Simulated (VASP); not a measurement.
Ba3Sr, 4 atoms in the cell. It takes space group P-6m2 (No. 187, hexagonal). The conventional cell has a = 4.225 Å, b = 4.225 Å, c = 12.955 Å, α = 90.00°, β = 90.00°, γ = 120.00°. Sr (site symmetry -6m2) has 6 Sr at 4.22 Å and 6 Ba at 4.28 Å as nearest neighbours. Ba (site symmetry -6m2) has 12 Ba at 3.83 to 4.22 Å as nearest neighbours. Around Ba (site symmetry 3m) lie 9 Ba at 3.83 to 4.22 Å and 3 Sr at 4.28 Å. The cell comes from a database or a generator and needn't be the stable form of this composition. The cell isn't the ideal one: Mg replaced by Ba, lengths x 1.216, strained and moved within the space group.

| Item | Value |
| --- | --- |
| Program | VASP 6.6.1 |
| Task | single point |
| Functional | PBE |
| Potentials or basis | VASP PAW PBE potentials, release 64 (Sr_sv, Ba_sv) |
| Cutoff | 520 eV |
| k mesh | 12 × 12 × 4 |
| Occupations | gaussian, width 0.1 eV |
| Spin | no spin polarisation |
| Dipole correction | no |
| Further INCAR settings | ALGO = Fast; EDIFF = 1e-06; NBANDS = 28 |

Potentials or basis: VASP PAW PBE potentials, release 64 (Sr_sv, Ba_sv).

Run with:

```console
$ cat potpaw_PBE.64/Sr_sv/POTCAR potpaw_PBE.64/Ba_sv/POTCAR > POTCAR
$ mpirun -np 1 vasp_std > vasp.out
```

Hardware: 1 thread of Intel(R) Xeon(R) 6975P-C (Granite Rapids) (shared host).

Question: Estimate the wall time of this run.

Answer: Run time: 11 min on 1 thread of Intel(R) Xeon(R) 6975P-C (Granite Rapids) (shared host), peak memory 0.5 GiB. Counts: scf iterations 43, k points 57.
